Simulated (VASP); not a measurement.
# H4BrN (P1) in VASP: a series of runs

H4BrN is run at these levels: PBEsol; tasks: single point.

All numbers are computed with VASP 6.6.1; they aren't measurements. Logs are shortened: lines on timing, memory, paths and dates and some standing lists are left out, and cuts for length are marked.

## (1) The cell of the first run

The typed cell holds 24 atoms: a = 7.375 Å, b = 7.375 Å, c = 8.505 Å, α = 54.79°, β = 54.79°, γ = 70.42°.

## (2) Single point, PBEsol

The input, INCAR:

```
SYSTEM = H4BrN
PREC     = Accurate       ! precision mode
ENCUT    = 520            ! plane-wave cutoff, eV
EDIFF    = 1E-6           ! SCF threshold, eV
ISMEAR   = -1             ! smearing method
SIGMA    = 0.36           ! smearing width, eV
LREAL    = Auto         
LASPH    = .TRUE.         ! aspherical terms in the spheres
NELM     = 80             ! most SCF steps
ALGO     = Normal         ! electronic algorithm
ISIF     = 2              ! what is computed and relaxed
LWAVE    = .FALSE.        ! write WAVECAR
LCHARG   = .FALSE.        ! write CHGCAR
GGA      = PS             ! functional
NBANDS   = 50             ! bands
```

The input, KPOINTS:

```
regular mesh
0
G
  3 3 3
  0 0 0
```

The input, POSCAR:

```
H4BrN
1.0
    0.0000000000      6.0140640000      4.2695110000
    6.0140640000      0.0000000000      4.2695110000
    6.0140640000      6.0140640000      0.0000000000
H Br N
16 4 4
Direct
   -0.0397604672     -0.1546411868      0.1749602256
    0.0741752370     -0.1239935886      0.5016583424
    0.6249446285      0.6184764565      0.3557067248
    0.0772273235      0.0283585386      0.5847044417
    0.3356045314      0.3935187804      0.1450521427
    0.0345491480      0.7742319981     -0.0242233517
    0.5890078138      0.3101115467     -0.0354553408
    0.3984772085      0.5178806601      0.6439460181
    0.7057139759      0.4763183459      0.4912137589
    0.4592141260      0.5973237304      0.9223308659
    0.1267506490      0.0183713568      0.8940565788
    0.5693287321      0.4124464642      0.1264237574
    0.9497083814      0.1440468520      0.4210784942
    0.5870596979      0.3650633906      0.4707773986
   -0.1851128790      0.9257831806      0.7219212668
    0.8431188307     -0.0310820424      0.0100646406
    0.4638129638      0.9572397048      0.0636340338
   -0.0125137788      0.5535593458      0.9673589550
    1.0114149734      0.5175891678      0.4808371875
    0.4754890309     -0.0318550878      0.5558934087
   -0.0351938468     -0.0626627930      0.0217254168
   -0.0163927115     -0.0073805028      0.5528020347
    0.5559635100      0.5004103932      0.5007927865
    0.5069450179      0.4177041984      0.0227134626
```

Potentials or basis: VASP PAW PBE potentials, release 64 (H, Br, N).

The run is started by

```
cat potpaw_PBE.64/H/POTCAR potpaw_PBE.64/Br/POTCAR potpaw_PBE.64/N/POTCAR > POTCAR
mpirun -np 1 vasp_std > vasp.out
```

OUTCAR:

```text
SYSTEM = H4BrN
   PREC = Accurate
   ENCUT = 520
   EDIFF = 1E-6
   ISMEAR = -1
   LREAL = Auto
   LASPH = .TRUE.
   NELM = 80
   ISIF = 2
   GGA = PS

 ion  position               nearest neighbor table
   1  0.960  0.845  0.175-  21 1.05
   2  0.074  0.876  0.502-  22 1.04
   3  0.625  0.618  0.356-  23 0.93
   4  0.077  0.028  0.585-  22 1.02
   5  0.336  0.394  0.145-  24 1.06
   6  0.035  0.774  0.976-  21 1.33  18 1.82
   7  0.589  0.310  0.965-  24 1.01
   8  0.398  0.518  0.644-  23 1.14
   9  0.706  0.476  0.491-  23 1.02
  10  0.459  0.597  0.922-  24 1.16
  11  0.127  0.018  0.894-  21 1.09
  12  0.569  0.412  0.126-  24 1.19
  13  0.950  0.144  0.421-  22 1.12
  14  0.587  0.365  0.471-  23 1.09
  15  0.815  0.926  0.722-  22 1.18
  16  0.843  0.969  0.010-  21 0.90
  17  0.464  0.957  0.064-
  18  0.987  0.554  0.967-   6 1.82
  19  0.011  0.518  0.481-
  20  0.475  0.968  0.556-
  21  0.965  0.937  0.022-  16 0.90   1 1.05  11 1.09   6 1.33
  22  0.984  0.993  0.553-   4 1.02   2 1.04  13 1.12  15 1.18
  23  0.556  0.500  0.501-   3 0.93   9 1.02  14 1.09   8 1.14
  24  0.507  0.418  0.023-   7 1.01   5 1.06  10 1.16  12 1.19

  LATTYP: Found a body centered tetragonal cell.
 ALAT       =     8.5051708738
 C/A-ratio  =     1.0039800642

  Lattice vectors:

 A1 = (   0.0000000000,  -6.0140640000,  -4.2695110000)
 A2 = (   0.0000000000,   6.0140640000,  -4.2695110000)
 A3 = (   6.0140640000,   0.0000000000,   4.2695110000)

Analysis of symmetry for initial positions (statically):
=====================================================================
 Subroutine PRICEL returns:
 Original cell was already a primitive cell.

 Routine SETGRP: Setting up the symmetry group for a
 body centered tetragonal supercell.

 Subroutine GETGRP returns: Found  1 space group operations
 (whereof  1 operations were pure point group operations)
 out of a pool of 16 trial point group operations.

The static configuration has the point symmetry C_1 .

Analysis of symmetry for dynamics (positions and initial velocities):
=====================================================================
 Subroutine PRICEL returns:
 Original cell was already a primitive cell.

 Routine SETGRP: Setting up the symmetry group for a
 body centered tetragonal supercell.

 Subroutine GETGRP returns: Found  1 space group operations
 (whereof  1 operations were pure point group operations)
 out of a pool of 16 trial point group operations.

The dynamic configuration has the point symmetry C_1 .

 Subroutine INISYM returns: Found  1 space group operations
 (whereof  1 operations are pure point group operations),
 and found     1 'primitive' translations

----------------------------------------------------------------------------------------

                                     Primitive cell

  volume of cell :     308.8476

  direct lattice vectors                    reciprocal lattice vectors
     0.000000000  6.014064000  4.269511000    -0.083138457  0.083138457  0.117109430
     6.014064000  0.000000000  4.269511000     0.083138457 -0.083138457  0.117109430
     6.014064000  6.014064000  0.000000000     0.083138457  0.083138457 -0.117109430

  length of vectors
     7.375478966  7.375478966  8.505170874     0.165947656  0.165947656  0.165947656

  position of ions in fractional coordinates (direct lattice)
     0.960239533  0.845358813  0.174960226
     0.074175237  0.876006411  0.501658342
     0.624944629  0.618476456  0.355706725
     0.077227323  0.028358539  0.584704442
     0.335604531  0.393518780  0.145052143
     0.034549148  0.774231998  0.975776648
[... 16 lines left out ...]
     0.555963510  0.500410393  0.500792786
     0.506945018  0.417704198  0.022713463

  ion indices of the primitive-cell ions
   primitive index   ion index
                 1           1
                 2           2
                 3           3
                 4           4
                 5           5
                 6           6
[... 16 lines left out ...]
                23          23
                24          24

----------------------------------------------------------------------------------------

 KPOINTS: regular mesh

Automatic generation of k-mesh.
 Grid dimensions read from file:
 generate k-points for:    3    3    3

 Generating k-lattice:

  Cartesian coordinates                     Fractional coordinates (reciprocal lattice)
    -0.027712819  0.027712819  0.039036477     0.333333333  0.000000000  0.000000000
     0.027712819 -0.027712819  0.039036477     0.000000000  0.333333333  0.000000000
     0.027712819  0.027712819 -0.039036477     0.000000000  0.000000000  0.333333333

  Length of vectors
     0.055315885  0.055315885  0.055315885

  Shift w.r.t. Gamma in fractional coordinates (k-lattice)
     0.000000000  0.000000000  0.000000000

 Subroutine IBZKPT returns following result:
 ===========================================

 Found     14 irreducible k-points:

 Following reciprocal coordinates:
            Coordinates               Weight
  0.000000  0.000000  0.000000      1.000000
  0.333333  0.000000  0.000000      2.000000
  0.000000  0.000000 -0.333333      2.000000
  0.000000  0.333333  0.000000      2.000000
  0.333333  0.333333  0.333333      2.000000
  0.333333  0.333333  0.000000      2.000000
 -0.333333  0.333333  0.000000      2.000000
  0.333333  0.333333 -0.333333      2.000000
  0.333333  0.000000  0.333333      2.000000
  0.000000 -0.333333 -0.333333      2.000000
 -0.333333 -0.000000  0.333333      2.000000
 -0.000000 -0.333333  0.333333      2.000000
 -0.333333  0.333333 -0.333333      2.000000
  0.333333 -0.333333 -0.333333      2.000000
   k-points           NKPTS =     14   k-points in BZ     NKDIM =     14   number of bands    NBANDS=     50
   number of dos      NEDOS =    301   number of ions     NIONS =     24
   total plane-waves  NPLWV = 200704
   dimension x,y,z NGX =    56 NGY =   56 NGZ =   64
   dimension x,y,z NGXF=   112 NGYF=  112 NGZF=  128
   ions per type =              16   4   4
   NGX,Y,Z   is equivalent  to a cutoff of  12.62, 12.62, 12.51 a.u.
   NGXF,Y,Z  is equivalent  to a cutoff of  25.25, 25.25, 25.02 a.u.
 SYSTEM =  H4BrN
   PREC   = accura    normal or accurate (medium, high low for compatibility)
   ISTART =      0    job   : 0-new  1-cont  2-samecut
   ICHARG =      2    charge: 1-file 2-atom 10-const
   ISPIN  =      1    spin polarized calculation?
   LNONCOLLINEAR =      F non collinear calculations
   LSORBIT =      F    spin-orbit coupling
   LASPH  =      T    aspherical Exc in radial PAW
   ENCUT  =  520.0 eV  38.22 Ry    6.18 a.u.  13.71 13.71 15.81*2*pi/ulx,y,z
   NELM   =     80;   NELMIN=  2; NELMDL= -5     # of ELM steps
   EDIFF  = 0.1E-05   stopping-criterion for ELM
   LREAL  =      T    real-space projection
   EDIFFG = 0.1E-04   stopping-criterion for IOM
   NSW    =      0    number of steps for IOM
   IBRION =     -1    ionic relax: 0-MD 1-quasi-New 2-CG
   NFREE  =      0    steps in history (QN), initial steepest desc. (CG)
   ISIF   =      2    stress and relaxation
   ISYM   =      2    0-nonsym 1-usesym 2-fastsym
   POTIM  = 0.5000    time-step for ionic-motion
   TEBEG  =    0.0;   TEEND  =   0.0 temperature during run
   PSTRESS=    0.0 pullay stress
   NELECT =      64.0000    total number of electrons
   NUPDOWN=      -1.0000    fix difference up-down
   EMIN   =  10.00;   EMAX   =-10.00  energy-range for DOS
   EFERMI =   0.00;   METHOD = LEGACY
   ISMEAR =    -1;   SIGMA  =   0.36  broadening in eV -4-tet -1-fermi 0-gaus
   EFERMI_NEDOS =   21; number of points for ismear=-14 and -15
   IALGO  =     38    algorithm
   IMIX   =      4    mixing-type and parameters
     AMIX     =   0.40;   BMIX     =  1.00
     AMIX_MAG =   1.60;   BMIX_MAG =  1.00
  volume/ion in A,a.u.               =      12.87        86.84
  Fermi-wavevector in a.u.,A,eV,Ry     =   0.968769  1.830707 12.769241  0.938513
  Thomas-Fermi vector in A             =   2.098766
   LORBIT       =      0    0 simple, 1 ext, 2 COOP (PROOUT), +10 PAW based schemes
   GGA     = PS    functional components
   LHFCALC =     F    Hartree Fock is set to
   AEXX    =    0.0000 exact exchange contribution
   IVDW    =     0    specifies the selected vdW correction
   LEPSILON=     F    determine dielectric tensor
   LRPA    =     F    only Hartree local field effects (RPA)
 non-spin polarized calculation
  energy-cutoff  :      520.00
  volume of cell :      308.85
 maximum number of plane-waves:      8391
   NGX = 27   NGY = 27   NGZ = 31

 number of electron      64.0000003 magnetization

 Free energy of the ion-electron system (eV)
  ---------------------------------------------------
  ext. energy  EPLUGINS =         0.00000000
  ---------------------------------------------------
  free energy    TOTEN  =      -102.97862349 eV

  energy without entropy =     -102.89313017  energy(sigma->0) =     -102.93587683

 E-fermi :   0.8890     XC(G=0):  -7.6295

 val. band max:       -1.1712319987   @ k =   0.3333   0.0000   0.3333
 cond. band min:       1.7068736088   @ k =   0.0000   0.0000   0.0000
 fundamental gap:      2.8781056074
 Fermi energy:         0.8890378181

 k-point     1 :       0.0000    0.0000    0.0000
  band No.  band energies     occupation
      1     -20.2193      2.00000
      2     -19.2260      2.00000
      3     -19.0524      2.00000
      4     -18.5088      2.00000
      5     -14.6230      2.00000
      6     -13.6169      2.00000
[... 36 lines left out ...]
     43       5.7219      0.00000
     44       6.0488      0.00000

 k-point     2 :       0.3333    0.0000    0.0000
  band No.  band energies     occupation
      1     -20.2182      2.00000
      2     -19.2240      2.00000
      3     -19.0528      2.00000
      4     -18.5094      2.00000
      5     -14.6310      2.00000
      6     -13.6284      2.00000
[... 556 lines left out ...]
 k-point    14 :       0.3333   -0.3333   -0.3333
  band No.  band energies     occupation
      1     -20.2179      2.00000
      2     -19.2232      2.00000
      3     -19.0527      2.00000
      4     -18.5094      2.00000
      5     -14.6347      2.00000
      6     -13.6352      2.00000
[... 36 lines left out ...]
     43       6.1280      0.00000
     44       6.2926      0.00000
 [bands above 44 left out]

------------------------ aborting loop because EDIFF is reached ----------------------------------------

  FORCE on cell =-STRESS in cart. coord.  units (eV):
  Direction    XX          YY          ZZ          XY          YZ          ZX
  --------------------------------------------------------------------------------------
  -------------------------------------------------------------------------------------
  Total      -12.8764128      0.1065392     -3.4119001      1.0779776      1.3782437      4.2620380
  in kB      -66.7976602      0.5526824    -17.6995681      5.5921153      7.1497753     22.1097420
  external PRESSURE =     -27.9815153 kB  Pullay stress =       0.0000000 kB

 VOLUME and BASIS-vectors are now :
 -----------------------------------------------------------------------------
  energy-cutoff  :      520.00
  volume of cell :      308.85
      direct lattice vectors                 reciprocal lattice vectors
     0.000000000  6.014064000  4.269511000    -0.083138457  0.083138457  0.117109430
     6.014064000  0.000000000  4.269511000     0.083138457 -0.083138457  0.117109430
     6.014064000  6.014064000  0.000000000     0.083138457  0.083138457 -0.117109430

 POSITION                                       TOTAL-FORCE (eV/Angst)
 -----------------------------------------------------------------------------------
      6.13626      6.82716      7.70902         0.333471     -0.676911     -0.042496
      8.28536      3.46310      4.05681         0.115200     -0.392476     -0.360675
      5.85880      5.89770      5.30880         0.285884     -4.805482      3.976903
      3.68700      3.98090      0.45080         0.303108      0.369432      0.821484
      3.23900      2.89070      3.11300        -1.352780      0.746728     -0.421032
     10.52466      6.07616      3.45310         2.023314     -0.414507      0.105662
[... 16 lines left out ...]
      6.02130      6.35540      4.51020        -0.684423      2.458698     -5.165716
      2.64870      3.18540      3.94780         6.751223      0.216885      1.027433
 -----------------------------------------------------------------------------------
    total drift:                               -0.008380      0.004178     -0.003927

  FREE ENERGIE OF THE ION-ELECTRON SYSTEM (eV)
  ---------------------------------------------------
  free  energy   TOTEN  =      -102.9786234907 eV

  energy  without entropy=     -102.8931301697  energy(sigma->0) =     -102.93587683
```

It took 8 min on 1 thread of Oxide Virtual Turin-like, shared host; peak memory 0.49 GiB.

What came out:

- Free energy: -102.9786 eV
- Pressure: -2.8 GPa
- Largest force: 11.849 eV/Å
- Band gap on the k mesh: 2.88 eV (least direct gap 2.89 eV)

Forces in eV/Å, atoms in the order of the input:
```
H    0.333 -0.677 -0.042
H    0.115 -0.392 -0.361
H    0.286 -4.805  3.977
H    0.303  0.369  0.821
H   -1.353  0.747 -0.421
H    2.023 -0.415  0.106
H   -0.917 -0.395 -0.370
H   -2.501  0.087  1.554
H    1.369  2.895  0.077
H   -2.092  2.148  0.149
H    0.976 -1.135 -1.594
H   -2.110 -2.916 -0.186
H   -0.367  2.432 -1.069
H    1.799 -0.801 -0.847
H   -1.662 -0.172  2.381
H    1.909 -7.442 -3.000
Br  -0.313  0.044  0.392
Br  -0.574  0.533 -0.352
Br  -0.319 -0.148 -0.145
Br   0.262  0.111  0.059
N   -4.791  9.758  4.714
N    1.553 -2.500 -1.704
N   -0.684  2.459 -5.166
N    6.751  0.217  1.027
```

Caveat: the stress differs along the axes, from -7 to 0 GPa; so wide a smearing shifts energies and pressures; the PAW data sets were made with another functional, which shifts forces and pressure a little.

## (3) Single point, PBEsol

The input, INCAR:

```
  PREC = Accurate
  ENCUT = 520
  EDIFF = 1E-7
  ISMEAR = -1
  SIGMA = 0.36
  LREAL = Auto
  LASPH = True
  NELM = 80
  ALGO = Normal
  ISIF = 2
  LWAVE = False
  LCHARG = True
  GGA = PS
  LELF = True
  LVHAR = True
  NBANDS = 50
```

The input, KPOINTS:

```
regular mesh
0
Gamma
  3 3 3
```

The input, POSCAR:

```
H4BrN
1.0
    0.0000000000      6.0140640000      4.2695110000
    6.0140640000      0.0000000000      4.2695110000
    6.0140640000      6.0140640000      0.0000000000
H Br N
16 4 4
Direct
   -0.0828190930     -0.0934774431      0.1833002318
   -0.2538272926     -0.1670639991      0.8031064490
    0.5769676564      0.6644625683      0.3652404744
    0.0287604631     -0.1225182729      0.6226792289
    0.3095940095      0.4277503843      0.1141959602
   -0.0043057362      0.7676015797      0.0404377095
    0.5452161799      0.3448857545     -0.0562955432
    0.3561831582      0.5117850939      0.6366562928
    0.6613716120      0.3847200832      0.5853228029
    0.5500989473      0.6091438793      0.8813124909
    0.1944442768     -0.0648978253      0.9545790791
    0.5423438460      0.2789445872      0.1489357945
    0.8791433355     -0.0750699885      0.5051618531
    0.5814071496      0.4052866427      0.4269459374
   -0.2061855395      1.0397938848      0.6413987331
    0.9768034150      0.0849106782     -0.0921936071
    0.4742884211      0.9532989537      0.1092936625
    0.0158126984      0.5490295049      0.9465648220
    1.0444693669      0.5194333845      0.4473172187
    0.4616829972     -0.0920856358      0.6091236986
   -0.0068214145     -0.0641703220      0.0264753457
   -0.1354593378     -0.0980802877      0.6384802568
    0.5343135504      0.4777461444      0.5221101923
    0.4951850233      0.4210088921      0.0125082770
```

Potentials or basis: VASP PAW PBE potentials, release 64 (H, Br, N).

The run is started by

```
cat potpaw_PBE.64/H/POTCAR potpaw_PBE.64/Br/POTCAR potpaw_PBE.64/N/POTCAR > POTCAR
mpirun -np 1 vasp_std > vasp.out
```

Run time: 9 min. Hardware: 1 thread of Oxide Virtual Turin-like, shared host; peak memory 0.49 GiB.

The run converged. Its results:

* Free energy: -101.8896 eV
* Pressure: -3.0 GPa
* Largest force: 11.169 eV/Å
* Band gap on the k mesh: 2.82 eV (least direct gap 2.84 eV)

Forces in eV/Å, atoms in the order of the input:
```
H    0.781  0.060 -0.221
H   -1.292  0.607 -2.130
H   -0.094  1.954 -1.931
H    0.581 -1.337 -1.184
H   -1.542  0.807  1.517
H    1.510 -1.189  1.332
H   -9.233 -2.434 -1.291
H   -2.354  1.169  0.543
H    1.536 -2.960  0.364
H   -0.793  1.331 -2.515
H    1.320 -2.212 -2.457
H    1.038 -2.538  1.815
H   -1.712 -1.284 -1.221
H    0.958 -0.487 -1.227
H    2.075 -1.222  2.552
H    0.123 -1.162 -0.075
Br  -0.477  0.158  0.005
Br  -0.220  0.885 -0.561
Br  -0.168 -0.021 -0.571
Br   0.137  0.157  0.454
N   -3.882  4.341  1.684
N    0.561  3.041  2.407
N    0.269 -0.171  2.360
N   10.878  2.508  0.351
```

Stress tensor (GPa, compression positive):
```
 0.61  3.57  3.15
 3.57 -5.07  0.39
 3.15  0.39 -4.62
```

Levels at points of the mesh, in eV from the valence-band top:
```csv
k point,band 30,band 31,band 32,band 33,band 34,band 35
"(0.00, 0.00, 0.00)",-0.14,-0.06,-0.02,2.82,4.26,4.74
```

Caveat: the stress differs along the axes, from -5 to 1 GPa; so wide a smearing shifts energies and pressures; the PAW data sets were made with another functional, which shifts forces and pressure a little. A k mesh can miss the band edges.

(Continued in part 2 of 2.)
